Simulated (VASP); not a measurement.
# Li2Pd (P6/mmm) in VASP: further runs

Runs on Li2Pd. Level: PBEsol. Tasks: single point.

All numbers are computed with VASP 6.6.1; they aren't measurements. Logs are shortened: lines on timing, memory, paths and dates and some standing lists are left out, and cuts for length are marked.

## Step 1: Starting point

The structure is hexagonal, space group P6/mmm (No. 191). Conventional cell: a = 4.222 Å, b = 4.222 Å, c = 2.724 Å, α = 90.00°, β = 90.00°, γ = 120.00°. Around Li (site symmetry -6m2) lie 5 Li at 2.44 to 2.72 Å and 6 Pd at 2.79 Å. Pd (site symmetry 6/mmm) is surrounded by 2 Pd at 2.72 Å and 12 Li at 2.79 Å.

## Step 2: Single point, PBEsol

The input, INCAR:

```
PREC = Accurate ; ENCUT = 520
EDIFF = 1E-6 ; ISMEAR = -1
SIGMA = 0.1 ; LREAL = F
LASPH = T ; NELM = 60
ALGO = Normal ; ISIF = 2
LWAVE = F ; LCHARG = F
GGA = PS ; NBANDS = 15
```

The input, KPOINTS:

```
Automatic mesh
0
Gamma
  8 8 11
```

The input, POSCAR:

```
Li2Pd
1.0
    4.2220000000      0.0000000000      0.0000000000
   -2.1110000000      3.6563590000      0.0000000000
    0.0000000000      0.0000000000      2.7240000000
Li Pd
2 1
Direct
    0.3333333333      0.6666666667      0.5000000000
    0.6666666667      0.3333333333      0.5000000000
    0.0000000000      0.0000000000      0.0000000000
```

Potentials or basis: VASP PAW PBE potentials, release 64 (Li_sv, Pd).

Launch:

```sh
$ cat potpaw_PBE.64/Li_sv/POTCAR potpaw_PBE.64/Pd/POTCAR > POTCAR
$ mpirun -np 1 vasp_std > vasp.out
```

OUTCAR:

```text
PREC = Accurate
   ENCUT = 520
   EDIFF = 1E-6
   ISMEAR = -1
   LREAL = F
   LASPH = T
   NELM = 60
   ISIF = 2
   GGA = PS

 ion  position               nearest neighbor table
   1  0.333  0.667  0.500-   2 2.44   2 2.44   2 2.44   3 2.79   3 2.79   3 2.79   3 2.79   3 2.79
                             3 2.79
   2  0.667  0.333  0.500-   1 2.44   1 2.44   1 2.44   3 2.79   3 2.79   3 2.79   3 2.79   3 2.79
                             3 2.79
   3  0.000  0.000  0.000-   1 2.79   1 2.79   2 2.79   2 2.79   1 2.79   2 2.79   1 2.79   2 2.79
                             2 2.79   2 2.79   1 2.79   1 2.79

  LATTYP: Found a hexagonal cell.
 ALAT       =     4.2220000000
 C/A-ratio  =     0.6451918522

  Lattice vectors:

 A1 = (   4.2220000000,   0.0000000000,   0.0000000000)
 A2 = (  -2.1110000000,   3.6563590000,   0.0000000000)
 A3 = (   0.0000000000,   0.0000000000,   2.7240000000)

Analysis of symmetry for initial positions (statically):
=====================================================================
 Subroutine PRICEL returns:
 Original cell was already a primitive cell.

 Routine SETGRP: Setting up the symmetry group for a
 hexagonal supercell.

 Subroutine GETGRP returns: Found 24 space group operations
 (whereof 24 operations were pure point group operations)
 out of a pool of 24 trial point group operations.

The static configuration has the point symmetry D_6h.

Analysis of symmetry for dynamics (positions and initial velocities):
=====================================================================
 Subroutine PRICEL returns:
 Original cell was already a primitive cell.

 Routine SETGRP: Setting up the symmetry group for a
 hexagonal supercell.

 Subroutine GETGRP returns: Found 24 space group operations
 (whereof 24 operations were pure point group operations)
 out of a pool of 24 trial point group operations.

The dynamic configuration has the point symmetry D_6h.

 Subroutine INISYM returns: Found 24 space group operations
 (whereof 24 operations are pure point group operations),
 and found     1 'primitive' translations

----------------------------------------------------------------------------------------

                                     Primitive cell

  volume of cell :      42.0508

  direct lattice vectors                    reciprocal lattice vectors
     4.222000000  0.000000000  0.000000000     0.236854571  0.136748060  0.000000000
    -2.111000000  3.656359000  0.000000000     0.000000000  0.273496120  0.000000000
     0.000000000  0.000000000  2.724000000     0.000000000  0.000000000  0.367107195

  length of vectors
     4.222000000  4.221999779  2.724000000     0.273496106  0.273496120  0.367107195

  position of ions in fractional coordinates (direct lattice)
     0.333333333  0.666666667  0.500000000
     0.666666667  0.333333333  0.500000000
     0.000000000  0.000000000  0.000000000

  ion indices of the primitive-cell ions
   primitive index   ion index
                 1           1
                 2           2
                 3           3

----------------------------------------------------------------------------------------

 KPOINTS: Automatic mesh

Automatic generation of k-mesh.
 Grid dimensions read from file:
 generate k-points for:    8    8   11

 Generating k-lattice:

  Cartesian coordinates                     Fractional coordinates (reciprocal lattice)
     0.029606821  0.017093508  0.000000000     0.125000000  0.000000000  0.000000000
     0.000000000  0.034187015  0.000000000     0.000000000  0.125000000  0.000000000
     0.000000000  0.000000000  0.033373381     0.000000000  0.000000000  0.090909091

  Length of vectors
     0.034187013  0.034187015  0.033373381

  Shift w.r.t. Gamma in fractional coordinates (k-lattice)
     0.000000000  0.000000000  0.000000000

 Subroutine IBZKPT returns following result:
 ===========================================

 Found     60 irreducible k-points:

 Following reciprocal coordinates:
            Coordinates               Weight
  0.000000  0.000000  0.000000      1.000000
  0.125000  0.000000  0.000000      6.000000
  0.250000  0.000000  0.000000      6.000000
  0.375000  0.000000  0.000000      6.000000
  0.500000  0.000000  0.000000      3.000000
  0.125000  0.125000  0.000000      6.000000
[... 16 lines left out ...]
  0.250000  0.000000  0.181818     12.000000
  0.375000  0.000000  0.181818     12.000000
 [... further k-points ...]
   k-points           NKPTS =     60   k-points in BZ     NKDIM =     60   number of bands    NBANDS=     15
   number of dos      NEDOS =    301   number of ions     NIONS =      3
   total plane-waves  NPLWV =  20480
   dimension x,y,z NGX =    32 NGY =   32 NGZ =   20
   dimension x,y,z NGXF=    64 NGYF=   64 NGZF=   40
   ions per type =               2   1
   NGX,Y,Z   is equivalent  to a cutoff of  12.60, 12.60, 12.21 a.u.
   NGXF,Y,Z  is equivalent  to a cutoff of  25.20, 25.20, 24.41 a.u.
 SYSTEM =  unknown system
   PREC   = accura    normal or accurate (medium, high low for compatibility)
   ISTART =      0    job   : 0-new  1-cont  2-samecut
   ICHARG =      2    charge: 1-file 2-atom 10-const
   ISPIN  =      1    spin polarized calculation?
   LNONCOLLINEAR =      F non collinear calculations
   LSORBIT =      F    spin-orbit coupling
   LASPH  =      T    aspherical Exc in radial PAW
   ENCUT  =  520.0 eV  38.22 Ry    6.18 a.u.   7.85  7.85  5.06*2*pi/ulx,y,z
   NELM   =     60;   NELMIN=  2; NELMDL= -5     # of ELM steps
   EDIFF  = 0.1E-05   stopping-criterion for ELM
   LREAL  =      F    real-space projection
   EDIFFG = 0.1E-04   stopping-criterion for IOM
   NSW    =      0    number of steps for IOM
   IBRION =     -1    ionic relax: 0-MD 1-quasi-New 2-CG
   NFREE  =      0    steps in history (QN), initial steepest desc. (CG)
   ISIF   =      2    stress and relaxation
   ISYM   =      2    0-nonsym 1-usesym 2-fastsym
   POTIM  = 0.5000    time-step for ionic-motion
   TEBEG  =    0.0;   TEEND  =   0.0 temperature during run
   PSTRESS=    0.0 pullay stress
   NELECT =      16.0000    total number of electrons
   NUPDOWN=      -1.0000    fix difference up-down
   EMIN   =  10.00;   EMAX   =-10.00  energy-range for DOS
   EFERMI =   0.00;   METHOD = LEGACY
   ISMEAR =    -1;   SIGMA  =   0.10  broadening in eV -4-tet -1-fermi 0-gaus
   EFERMI_NEDOS =   21; number of points for ismear=-14 and -15
   IALGO  =     38    algorithm
   IMIX   =      4    mixing-type and parameters
     AMIX     =   0.40;   BMIX     =  1.00
     AMIX_MAG =   1.60;   BMIX_MAG =  1.00
  volume/ion in A,a.u.               =      14.02        94.59
  Fermi-wavevector in a.u.,A,eV,Ry     =   1.186288  2.241759 19.147193  1.407279
  Thomas-Fermi vector in A             =   2.322464
   LORBIT       =      0    0 simple, 1 ext, 2 COOP (PROOUT), +10 PAW based schemes
   GGA     = PS    functional components
   LHFCALC =     F    Hartree Fock is set to
   AEXX    =    0.0000 exact exchange contribution
   IVDW    =     0    specifies the selected vdW correction
   LEPSILON=     F    determine dielectric tensor
   LRPA    =     F    only Hartree local field effects (RPA)
 non-spin polarized calculation
  energy-cutoff  :      520.00
  volume of cell :       42.05
 maximum number of plane-waves:      1146
 NGX is ok and might be reduce to    32
   NGX = 15   NGY = 15   NGZ = 11

 number of electron      15.9999996 magnetization

 Free energy of the ion-electron system (eV)
  ---------------------------------------------------
  ext. energy  EPLUGINS =         0.00000000
  ---------------------------------------------------
  free energy    TOTEN  =       -10.90115031 eV

  energy without entropy =      -10.88302178  energy(sigma->0) =      -10.89208605

 E-fermi :   4.4317     XC(G=0):  -9.9433

 val. band max:        4.3793782498   @ k =   0.3750   0.1250   0.1818
 cond. band min:       4.4568402976   @ k =   0.5000   0.0000   0.2727
 fundamental gap:      0.0774620478
 Fermi energy:         4.4317052442

 k-point     1 :       0.0000    0.0000    0.0000
  band No.  band energies     occupation
      1     -40.7492      2.00000
      2     -40.6466      2.00000
      3      -0.7319      2.00000
      4       0.7893      2.00000
      5       1.5135      2.00000
      6       1.5135      2.00000
      7       3.3469      1.99996
      8       3.3469      1.99996
      9       8.6026      0.00000
     10       8.6026      0.00000
     11       9.9761      0.00000
     12       9.9761      0.00000
     13      13.4970      0.00000
     14      14.7267      0.00000
     15      15.7427      0.00000

 k-point     2 :       0.1250    0.0000    0.0000
  band No.  band energies     occupation
      1     -40.7455      2.00000
      2     -40.6501      2.00000
      3      -0.6183      2.00000
      4       0.8221      2.00000
      5       1.5096      2.00000
      6       1.5980      2.00000
      7       3.3337      1.99997
      8       3.3443      1.99996
      9       7.3278      0.00000
     10       7.6573      0.00000
     11      10.7827      0.00000
     12      11.1421      0.00000
     13      13.8514      0.00000
     14      15.3332      0.00000
     15      15.9647      0.00000

 k-point     3 :       0.2500    0.0000    0.0000
  band No.  band energies     occupation
      1     -40.7358      2.00000
      2     -40.6595      2.00000
      3      -0.3342      2.00000
      4       0.9369      2.00000
      5       1.5430      2.00000
      6       1.8302      2.00000
      7       3.3023      1.99998
      8       3.3382      1.99996
      9       5.5722      0.00002
     10       6.4859      0.00000
     11      11.2792      0.00000
     12      12.9965      0.00000
     13      14.7814      0.00000
     14      16.6049      0.00000
     15      17.0728      0.00000

 k-point     4 :       0.3750    0.0000    0.0000
  band No.  band energies     occupation
      1     -40.7226      2.00000
      2     -40.6726      2.00000
      3      -0.0621      2.00000
      4       1.0919      2.00000
      5       1.8413      2.00000
      6       2.1234      2.00000
      7       3.2715      1.99998
      8       3.3320      1.99997
      9       3.9812      1.97814
     10       5.6095      0.00002
     11      11.4191      0.00000
     12      15.0873      0.00000
     13      15.9935      0.00000
     14      17.5833      0.00000
     15      19.1451      0.00000
[... 307 lines left out ...]
 k-point    22 :       0.1250    0.0000    0.1818
  band No.  band energies     occupation
      1     -40.7381      2.00000
      2     -40.6440      2.00000
      3       0.0591      2.00000
      4       1.3778      2.00000
      5       1.7156      2.00000
      6       1.8035      2.00000
      7       2.5499      2.00000
      8       2.5546      2.00000
      9       8.2916      0.00000
     10       8.6975      0.00000
     11      11.0092      0.00000
     12      11.6901      0.00000
     13      12.5299      0.00000
     14      13.2503      0.00000
     15      16.2421      0.00000

 k-point    23 :       0.2500    0.0000    0.1818
  band No.  band energies     occupation
      1     -40.7285      2.00000
      2     -40.6533      2.00000
      3       0.4256      2.00000
      4       1.4206      2.00000
      5       1.6903      2.00000
      6       1.9810      2.00000
      7       2.5216      2.00000
      8       2.5255      2.00000
      9       6.4667      0.00000
     10       7.6060      0.00000
     11      11.2518      0.00000
     12      13.2845      0.00000
     13      13.5443      0.00000
     14      14.0586      0.00000
     15      17.7774      0.00000

 k-point    24 :       0.3750    0.0000    0.1818
  band No.  band energies     occupation
      1     -40.7156      2.00000
      2     -40.6661      2.00000
      3       0.8052      2.00000
      4       1.4685      2.00000
      5       1.7984      2.00000
      6       2.2020      2.00000
      7       2.4694      2.00000
      8       2.6062      2.00000
      9       4.8846      0.02136
     10       6.8625      0.00000
     11      11.3774      0.00000
     12      13.9263      0.00000
     13      14.6596      0.00000
     14      15.6407      0.00000
     15      19.2164      0.00000

 [... further k-points ...]
[... 5 lines left out ...]
  --------------------------------------------------------------------------------------
  -------------------------------------------------------------------------------------
  Total       -0.3135017     -0.3135016     -1.0784510      0.0000000     -0.0000000      0.0000000
  in kB      -11.9447281    -11.9447264    -41.0900672      0.0000000     -0.0000000      0.0000000
  external PRESSURE =     -21.6598406 kB  Pullay stress =       0.0000000 kB

 VOLUME and BASIS-vectors are now :
 -----------------------------------------------------------------------------
  energy-cutoff  :      520.00
  volume of cell :       42.05
      direct lattice vectors                 reciprocal lattice vectors
     4.222000000  0.000000000  0.000000000     0.236854571  0.136748060  0.000000000
    -2.111000000  3.656359000  0.000000000     0.000000000  0.273496120  0.000000000
     0.000000000  0.000000000  2.724000000     0.000000000  0.000000000  0.367107195

 POSITION                                       TOTAL-FORCE (eV/Angst)
 -----------------------------------------------------------------------------------
     -0.00000      2.43757      1.36200         0.000000      0.000000      0.000000
      2.11100      1.21879      1.36200        -0.000000     -0.000000     -0.000000
      0.00000      0.00000      0.00000        -0.000000      0.000000      0.000000
 -----------------------------------------------------------------------------------
    total drift:                                0.000000     -0.000000     -0.000000

  FREE ENERGIE OF THE ION-ELECTRON SYSTEM (eV)
  ---------------------------------------------------
  free  energy   TOTEN  =       -10.9011503122 eV

  energy  without entropy=      -10.8830217836  energy(sigma->0) =      -10.89208605
```

Wall time 46 s (1 thread of Intel Xeon Platinum 8259CL at 2.50GHz (Skylake/Cascade Lake), shared host); peak memory 0.17 GiB.

What came out:

* Free energy: -10.9012 eV
* Band gap on the k mesh: none (metal or under the smearing width)

Caveat: the cutoff is under 1.25 times the usual one of these potentials, so pressure, stress and relaxed cells hold a basis-set (Pulay) error; the PAW data sets were made with another functional, which shifts forces and pressure a little.

(Part 1 of 2 ends here.)
